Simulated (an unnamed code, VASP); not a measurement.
# CaMn2Bi2: VASP beside the unnamed code

One calculation is typed for both programs; each brings its own data sets and cutoff. How far apart do they land?

Main program and level: unnamed code; plane waves, with VASP 6.6.1 beside it; single point at LDA, single point at r2SCAN and single point at PBEsol.

In doubt: warnings of the run leave room for a lower electronic state, so energies may not be the lowest and differences between runs may mislead.

### Step 1. The starting structure

It takes space group P-3m1 (No. 164, trigonal). Conventional cell: a = 4.626 Å, b = 4.626 Å, c = 7.729 Å, α = 90.00°, β = 90.00°, γ = 120.00°. Nearest to Bi lie 4 Mn at 2.86 to 2.87 Å and 3 Ca at 3.29 Å. Nearest to Mn lie 4 Bi at 2.86 to 2.87 Å. Nearest to Ca lie 6 Bi at 3.29 Å. Farther neighbours are not listed.

Coordinates:

```cif
data_structure
_symmetry_space_group_name_H-M 'P 1'
_symmetry_Int_Tables_number 1
_cell_length_a 4.6264
_cell_length_b 4.6264
_cell_length_c 7.7288
_cell_angle_alpha 90.000
_cell_angle_beta 90.000
_cell_angle_gamma 120.000
_cell_volume 143.26
loop_
_atom_site_label
_atom_site_type_symbol
_atom_site_fract_x
_atom_site_fract_y
_atom_site_fract_z
_atom_site_occupancy
Bi1 Bi 0.33333 0.66667 0.75119 1
Bi2 Bi 0.66667 0.33333 0.24881 1
Mn3 Mn 0.33333 0.66667 0.37927 1
Mn4 Mn 0.66667 0.33333 0.62074 1
Ca5 Ca 0.00000 0.00000 0.00000 1
```

### Step 2. The unnamed code: single point, LDA

The unnamed code runs on its default PAW (the set named soft_2) files.

With cell and atoms fixed, the geometry can't cause a difference; cores, projectors, grids and the points listed under the comparison can.

Input file input.yaml:

```yaml
crystal:
  lattice:
    - [4.6263818529, 0.0, 0.0]
    - [-2.3131909265, 4.0065642123, 0.0]
    - [0.0, 0.0, 7.728792]
  atoms:
    - { symbol: Bi, position: [0.3333333333, 0.6666666667, 0.751191] }
    - { symbol: Bi, position: [0.6666666667, 0.3333333333, 0.248809] }
    - { symbol: Mn, position: [0.3333333333, 0.6666666667, 0.379265], spin: 4.0 }
    - { symbol: Mn, position: [0.6666666667, 0.3333333333, 0.620735], spin: 4.0 }
    - { symbol: Ca, position: [0.0, 0.0, 0.0] }
hamiltonian:
  xc: lda
  pseudopotentials: { kind: paw }
magnetization:
  spin_polarized: true
kpoints:
  mp_grid: { grid: [8, 8, 4] }
scf:
  occupations: { method: methfessel_paxton, width: 0.1 }
  n_extra_bands: 11
output:
  forces: true
  stress: true
  eigenvalues: true
```

Started as:

```console
$ dft run input.yaml --threads 2 --pin off --max-ram 4608MiB --backend cpu --events-out ev --progress --plain --runs-dir out
```

Numbers of over 12 decimals in the logs are rounded to 6 here.

The log of the run:

```text
Warning: the band count 46 (scf.n_extra_bands) hosts the net moment |M| = 8.0000 μB (N_el = 70) but caps the reachable moment at 2·n_bands − N_el = 22.0000 μB, below the 47 bands that the automatic rule leaves for it — a moment growing past the seed, or the majority channel's smearing tail, pins there with fewer empty majority states than that count leaves; raise or omit scf.n_extra_bands unless the cap is intended
scf.n_extra_bands = 11 over 35 filled bands (N_el = 70.0): the run solves 46 bands
Engine: dft, aarch64-unknown-linux-gnu
Pseudopotentials: kind: paw
Pseudopotential: Bi, paw, valence charge 15, recommended cutoff 420 eV (normal), Bi.paw
Pseudopotential: Mn, paw, valence charge 15, recommended cutoff 420 eV (normal), Mn.paw
Pseudopotential: Ca, paw, valence charge 10, recommended cutoff 420 eV (normal), Ca.paw
Functional definition: SPW92
  exchange = slater_x
  correlation = pw_c
Crystal: 5 atoms, lattice volume = 143.260 Å³
Basis set: ecut = 420 eV, 2791 PW (Γ)
Bands: 46, of which v1, the nominal top of the filled ones, is band 35 counted from 1 (34 counted from 0)
Symmetry: 12 space group operations
Space group: P-3m1 (ITA 164), of the structure as read, at distance tolerance 5.2e-5 Å
Magnetic group: BNS 164.85 (UNI 1315), of the structure as read, at distance tolerance 5.2e-5 Å
k-points: 35 of 256
Non-local potential: Bi, projectors of the file, l = 0: 2, l = 1: 2, l = 2: 2, l = 3: 2
Non-local potential: Mn, projectors of the file, l = 0: 3, l = 1: 2, l = 2: 3, l = 3: 1
Non-local potential: Ca, projectors of the file, l = 0: 3, l = 1: 2, l = 2: 2
PAW form: soft (Blöchl's): semilocal exchange-correlation on the pseudo side does not see the compensation charge
PAW frozen core: Bi, regenerated for the run's functional, and the local potential with it (the file was generated under x = pbe(κ = 0.804, μ = 0.219515), c = pbe(β = 0.066725))
PAW frozen core: Mn, regenerated for the run's functional, and the local potential with it (the file was generated under x = pbe(κ = 0.804, μ = 0.219515), c = pbe(β = 0.066725))
PAW frozen core: Ca, regenerated for the run's functional, and the local potential with it (the file was generated under x = pbe(κ = 0.804, μ = 0.219515), c = pbe(β = 0.066725))
PAW one-centre angular grid: Bi, 590 points (default); XC on 64 Gauss nodes
PAW one-centre angular grid: Mn, 590 points (default); XC on 64 Gauss nodes
PAW one-centre angular grid: Ca, 110 points (default); XC on 64 Gauss nodes
Initial density: superposition of atomic densities (chi_scale 0.1, normalization cell, long waves kept (reshape's long-wave potential 0.06 eV rms))
Starting moments: Σ|m| = 8 μB on 2 of 5 sites
Initial wavefunctions: pseudopotential atomic-orbital guess
Functional: x = slater, c = lda
SCF iter   1: F=—  HF=-33625.855212 eV  |F-HF|=—  |Δ(HF+E_count)|=         —  Δρ=4.52e-2 (↑4.52e-2 ↓2.06e-2)  dr2=6.13e0  dr2_m=8.27e-1  M=9.155 μB ∫|m|=9.200 μB  β_m=0.30  ethr=3.10e-3  ⟨swp⟩=10.2  Hψ=15209  notcnv=0
Mixer restart at iter 1: flushing history
preconditioner: auto → Kerker (q_TF=auto, 2.421 Å⁻¹)  [metal: Δε(μ)=0.016 eV  Ē_g=12.552 eV  σ=0.100 eV  W_gap=0.09  n_scr=34 (ndim 8)  ℏωp=21.0 eV  f_vac=0.005  D(μ)=5.61/eV (n_scr^D=36)]
spin=Collinear: Kerker preconditioning applied to the charge; magnetization (m = ρ↑ − ρ↓) channel mixes plain (no charge-response kernel on spin).
SCF iter   2: F=—  HF=-33625.477324 eV  |F-HF|=—  |Δ(HF+E_count)|=   3.78e-1  Δρ=2.46e-2 (↑2.46e-2 ↓1.38e-2)  dr2=2.49e0  dr2_m=2.59e-1  M=9.111 μB ∫|m|=9.157 μB  β_m=0.49  ethr=3.10e-3  ⟨swp⟩=2.8  Hψ=5266  notcnv=0  defer=231
SCF iter   3: F=—  HF=-33625.356038 eV  |F-HF|=—  |Δ(HF+E_count)|=   1.21e-1  Δρ=5.40e-3 (↑4.30e-3 ↓5.40e-3)  dr2=2.49e-1  dr2_m=2.46e-3  M=8.941 μB ∫|m|=9.016 μB  β_m=0.60  ethr=3.10e-3  ⟨swp⟩=3.5  Hψ=5390  notcnv=0  defer=230
SCF iter   4: F=—  HF=-33625.364829 eV  |F-HF|=—  |Δ(HF+E_count)|=   8.79e-3  Δρ=4.66e-3 (↑4.66e-3 ↓2.78e-3)  dr2=4.06e-2  dr2_m=1.16e-2  M=8.872 μB ∫|m|=8.966 μB  β_m=0.80  ethr=3.56e-4  ⟨swp⟩=2.4  Hψ=4923  notcnv=0  defer=230
SCF iter   5: F=—  HF=-33625.347720 eV  |F-HF|=—  |Δ(HF+E_count)|=   1.71e-2  Δρ=9.84e-4 (↑9.18e-4 ↓9.84e-4)  dr2=5.63e-3  dr2_m=5.61e-4  M=8.877 μB ∫|m|=8.973 μB  β_m=0.78  ethr=5.79e-5  ⟨swp⟩=2.1  Hψ=5283  notcnv=0  defer=237
SCF iter   6: F=—  HF=-33625.347667 eV  |F-HF|=—  |Δ(HF+E_count)|=   5.31e-5  Δρ=1.01e-3 (↑4.55e-4 ↓1.01e-3)  dr2=4.19e-3  dr2_m=3.77e-4  M=8.902 μB ∫|m|=8.994 μB  β_m=0.89  ethr=8.04e-6  ⟨swp⟩=2.1  Hψ=4246  notcnv=0  defer=237
SCF iter   7: F=—  HF=-33625.347804 eV  |F-HF|=—  |Δ(HF+E_count)|=   1.37e-4  Δρ=4.28e-4 (↑2.56e-4 ↓4.28e-4)  dr2=4.22e-4  dr2_m=1.35e-4  M=8.910 μB ∫|m|=9.000 μB  β_m=0.94  ethr=5.98e-6  ⟨swp⟩=2.0  Hψ=3984  notcnv=0  defer=237
SCF iter   8: F=—  HF=-33625.347825 eV  |F-HF|=—  |Δ(HF+E_count)|=   2.01e-5  Δρ=1.22e-4 (↑1.07e-4 ↓1.22e-4)  dr2=6.17e-5  dr2_m=1.24e-5  M=8.901 μB ∫|m|=8.993 μB  β_m=0.97  ethr=6.03e-7  ⟨swp⟩=2.0  Hψ=3928  notcnv=0  defer=237
SCF iter   9: F=—  HF=-33625.332633 eV  |F-HF|=—  |Δ(HF+E_count)|=         —  Δρ=1.11e-3 (↑3.82e-4 ↓1.11e-3)  dr2=1.14e-3  dr2_m=6.57e-4  M=8.944 μB ∫|m|=9.028 μB  β_m=0.97  ethr=8.82e-8  ⟨swp⟩=2.3  Hψ=4396  notcnv=0  defer=237
Mixer restart at iter 9: flushing history
iteration 9: the input's own smearing fills from here on; a Gaussian of 0.1 eV has filled iterations ahead of it
SCF iter  10: F=—  HF=-33625.333093 eV  |F-HF|=—  |Δ(HF+E_count)|=   4.61e-4  S|Δr|=    0.00e0  Δρ=7.24e-4 (↑6.41e-4 ↓7.24e-4)  dr2=2.47e-3  dr2_m=2.45e-5  M=8.924 μB ∫|m|=9.008 μB  β_m=0.81  ethr=8.82e-8  ⟨swp⟩=3.0  Hψ=6094  notcnv=0  defer=237
SCF iter  11: F=—  HF=-33625.332957 eV  |F-HF|=—  |Δ(HF+E_count)|=   1.36e-4  S|Δr|=    0.00e0  Δρ=7.84e-4 (↑2.40e-4 ↓7.84e-4)  dr2=1.73e-3  dr2_m=1.33e-4  M=8.960 μB ∫|m|=9.041 μB  β_m=0.68  ethr=8.82e-8  ⟨swp⟩=3.0  Hψ=6332  notcnv=0  defer=236
SCF iter  12: F=—  HF=-33625.332808 eV  |F-HF|=—  |Δ(HF+E_count)|=   1.49e-4  S|Δr|=    0.00e0  Δρ=3.25e-4 (↑1.09e-4 ↓3.25e-4)  dr2=3.18e-4  dr2_m=2.12e-5  M=8.953 μB ∫|m|=9.034 μB  β_m=0.63  ethr=8.82e-8  ⟨swp⟩=2.0  Hψ=5483  notcnv=0  defer=236
SCF iter  13: F=—  HF=-33625.332776 eV  |F-HF|=—  |Δ(HF+E_count)|=   3.27e-5  S|Δr|=    0.00e0  Δρ=6.41e-5 (↑2.62e-5 ↓6.41e-5)  dr2=1.47e-5  dr2_m=6.89e-7  M=8.948 μB ∫|m|=9.030 μB  β_m=0.82  ethr=8.82e-8  ⟨swp⟩=2.0  Hψ=3803  notcnv=0  defer=236
SCF iter  14: F=—  HF=-33625.332774 eV  |F-HF|=—  |Δ(HF+E_count)|=   1.51e-6  S|Δr|=    0.00e0  Δρ=8.89e-6 (↑5.16e-6 ↓8.89e-6)  dr2=5.04e-7  dr2_m=8.42e-9  M=8.946 μB ∫|m|=9.029 μB  β_m=0.91  ethr=2.10e-8  ⟨swp⟩=1.9  Hψ=3388  notcnv=0  defer=236
SCF iter  15: F=—  HF=-33625.332774 eV  |F-HF|=—  |Δ(HF+E_count)|=   4.60e-8  S|Δr|=    0.00e0  Δρ=3.22e-6 (↑3.22e-6 ↓2.30e-6)  dr2=1.12e-7  dr2_m=7.34e-10  M=8.946 μB ∫|m|=9.028 μB  β_m=0.95  ethr=7.20e-10  ⟨swp⟩=2.0  Hψ=3692  notcnv=0  defer=236
SCF iter  16: F=-33625.332774 eV  HF=-33625.332774 eV  |F-HF|=1.15e-8  |Δ(HF+E_count)|=   4.31e-9  S|Δr|=    0.00e0  Δρ=1.56e-6 (↑1.56e-6 ↓6.51e-7)  dr2=1.16e-8  dr2_m=4.16e-10  M=8.946 μB ∫|m|=9.028 μB  ethr=1.43e-10  ⟨swp⟩=11.7  Hψ=12671  notcnv=0
SCF 1 converged in 16 iterations: F = -33625.332774 eV  dr2 = 1.16e-8
  greatest PAW one-centre occupation: 1.004 electrons in one spin orbital (limit 2), on the Mn atom at site 3 (counted from 0), in its partial waves of l = 1
WARN: an SCF from antiferromagnetic starting moments (0.00, 0.00, -4.05, 4.05, 0.00 Bohr magnetons, atom by atom) was not made, by what the run has read of turns of its moments that order reads lower: the deck asks for what bars it, or types moments that do (magnetization.spin_polarized, in the input reference, names some of the keys), or the run goes by scf.lower_state_search: light, the default, which as a rule tries one only behind a close that has lost an order of both signs, or on which an open d or half-filled 4f shell of a PAW file has lost a moment that was set nearer to Hund's than to what is left; [rest of the remark cut]
this state was not tested for a lower state beside it, because cold or Methfessel-Paxton smearing, or corrected tetrahedra, fill the levels in a way that the test cannot read (fill_not_monotonic; see scf.lower_state_search)
SCF converged after 16 iterations
Magnetization: 8.9464 μB (39.4732 up, 30.5268 down)
Absolute magnetization: 9.0309 μB (∫|ρ↑−ρ↓|, with the PAW one-centre terms)
Spin contamination: 0.1671 ħ² per cell (⟨S²⟩ above its minimum at these occupations)
Per-site moments (μB) at R_I (Å): [(-0.00311099, 1.177691), (-0.00311099, 1.177691), (4.085336, 1.177691), (4.085336, 1.177691), (0.068330, 1.357643)]
Free energy (F): -33625.332774 eV
Harris-Foulkes:  -33625.332774 eV  (|F-HF|=1.15e-8)
Internal energy: -33625.335174 eV  (E = F + TS)
E sigma→0 (E₀):  -33625.333374 eV
Entropy (-TS):   0.002400 eV (0.480 meV/atom)
Fermi energy:    8.843987 eV
--- Per-component energies (eV) ---
  E_band       = -1028.836835
  E_kinetic    = 1485.110883
  E_local      = -9407.651336  (includes V_loc(G=0)·N_el)
  E_nonlocal   = 1700.929716
  E_hartree    = 3596.403444
  E_xc         = -653.269790
  E_vxc        = -738.939576  (∫ρ·V_xc dr)
  E_paw        = -24020.278991  (= ΣΔE_a)
  E_vpaw       = -1261.084769  (= ΣTr[D̂ρ^β])
  E_aug_tail   = -0.001095  (compensation charges beyond the density's cutoff)
  E_ewald      = -6327.619307
  E_core_change = 1.041302  (= ΣΔE_core)
  E_smearing   = 0.002400  (= −TS)
  E_closure    = -0.000000  (closes the sum)
  Σ components = -33625.332774   (vs F -33625.332774, Δ=0.00e0)
--- Forces (eV/Å), atoms counted from 1 ---
  atom   1  Bi    -0.00000000     0.00000000    -0.33947186
  atom   2  Bi     0.00000000    -0.00000000     0.33947186
  atom   3  Mn    -0.00000000    -0.00000000     0.08777901
  atom   4  Mn     0.00000000     0.00000000    -0.08777901
  atom   5  Ca     0.00000000     0.00000000     0.00000000
  max |Σ_I F_I| component: 9.25e-18 eV/Å
--- Stress (GPa, compression-positive) ---
       -4.743930       0.000000      -0.000000
        0.000000      -4.743930       0.000000
       -0.000000       0.000000      -4.730426
  P = ⅓ Tr σ = -4.7394 GPa (-47.394 kbar)
--- Band table (eV; the first three rows and the last of 70) ---
  k-point 0 ↑: bands = [... 31 lower, 6.0063, 6.3133, 6.4080, 6.4080, 8.5961, 8.5961, 9.4347, 9.5687, ... 7 higher]
  k-point 1 ↑: bands = [... 31 lower, 6.0277, 6.3044, 6.4011, 6.4011, 8.4014, 8.7255, 8.7255, 9.7182, ... 7 higher]
  k-point 2 ↑: bands = [... 31 lower, 6.0487, 6.2945, 6.3940, 6.3940, 7.9045, 8.9774, 8.9774, 9.3189, ... 7 higher]
  k-point 34 ↓: bands = [... 31 lower, 9.0121, 9.0900, 9.1035, 9.6220, 9.7543, 9.8508, 10.0981, 10.3066, ... 7 higher]
```

The job ended after 19 s (2 threads of Arm Neoverse V2, shared host; peak memory 0.63 GiB; 37 s of CPU time).

The run ends at a pressure of -4.74 GPa, with forces up to 0.34 eV/Å.

(Part 1 of 3 ends here.)

[Lines on the potential files, build, host, timing and source positions are cut from VASP's logs without a mark.]

[Logs are printed without paths, hosts, clocks, repeated set-up lines and the standing remarks that a program may print on its own settings, such as how far it seeks lower states.]

[Hosts, paths, dates, database ids (printed as entryN), source tags and the programs' standing remarks are cut or masked in the printed files.]
